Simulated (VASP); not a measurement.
A run of VASP 6.6.1 is set up as follows.

INCAR

```
SYSTEM = In2Ag
  PREC = Accurate
  ENCUT = 520
  EDIFF = 1E-7
  ISMEAR = 0
  SIGMA = 0.1
  LREAL = .FALSE.
  LASPH = .TRUE.
  NELM = 60
  ALGO = Fast
  ISIF = 2
  LWAVE = .FALSE.
  LCHARG = .FALSE.
  GGA = PS
  NBANDS = 46
```

Contents of KPOINTS:

```
Automatic mesh
0
G
  8 8 8
  0 0 0
```

File POSCAR:

```
In2Ag
1.0
   -3.3626556980      3.3626556980      2.8018068979
    3.3626556980     -3.3626556980      2.8018068979
    3.3626556980      3.3626556980     -2.8018068979
In Ag
4 2
Direct
    0.1547398865      0.6547398865      0.8094797730
    0.6547398865      0.8452601135      0.5000000000
    0.8452601135      0.3452601135      0.1905202270
    0.3452601135      0.1547398865      0.5000000000
    0.7500000000      0.7500000000      0.0000000000
    0.2500000000      0.2500000000      0.0000000000
```

Potentials or basis: VASP PAW PBE potentials, release 64 (In_d, Ag).

Launch:

```sh
$ cat potpaw_PBE.64/In_d/POTCAR potpaw_PBE.64/Ag/POTCAR > POTCAR
$ mpirun -np 1 vasp_std > vasp.out
```

Task: Predict the pressure.

Result: 2.2 GPa.

Task: Estimate the band gap on the k mesh.

Result: Zero (bands 37 and 38 overlap by 3.05 eV).

Task: Predict the largest force.

Result: 0.012 eV/Å.

Forces in eV/Å, atoms in the order of the input:
```
In   0.008  0.008  0.000
In  -0.008  0.008  0.000
In  -0.008 -0.008  0.000
In   0.008 -0.008  0.000
Ag   0.000  0.000  0.000
Ag   0.000  0.000  0.000
```

Caveat: the PAW data sets were made with another functional, which shifts forces and pressure a little; spin-orbit coupling is left out, which moves the levels of the heavy elements.

Run time: the PBEsol single point behind this (6 atoms in its input) took 6.5 min of wall time on one MPI rank of Intel Xeon 6975P-C (Granite Rapids). The host was shared, so the time is rough.
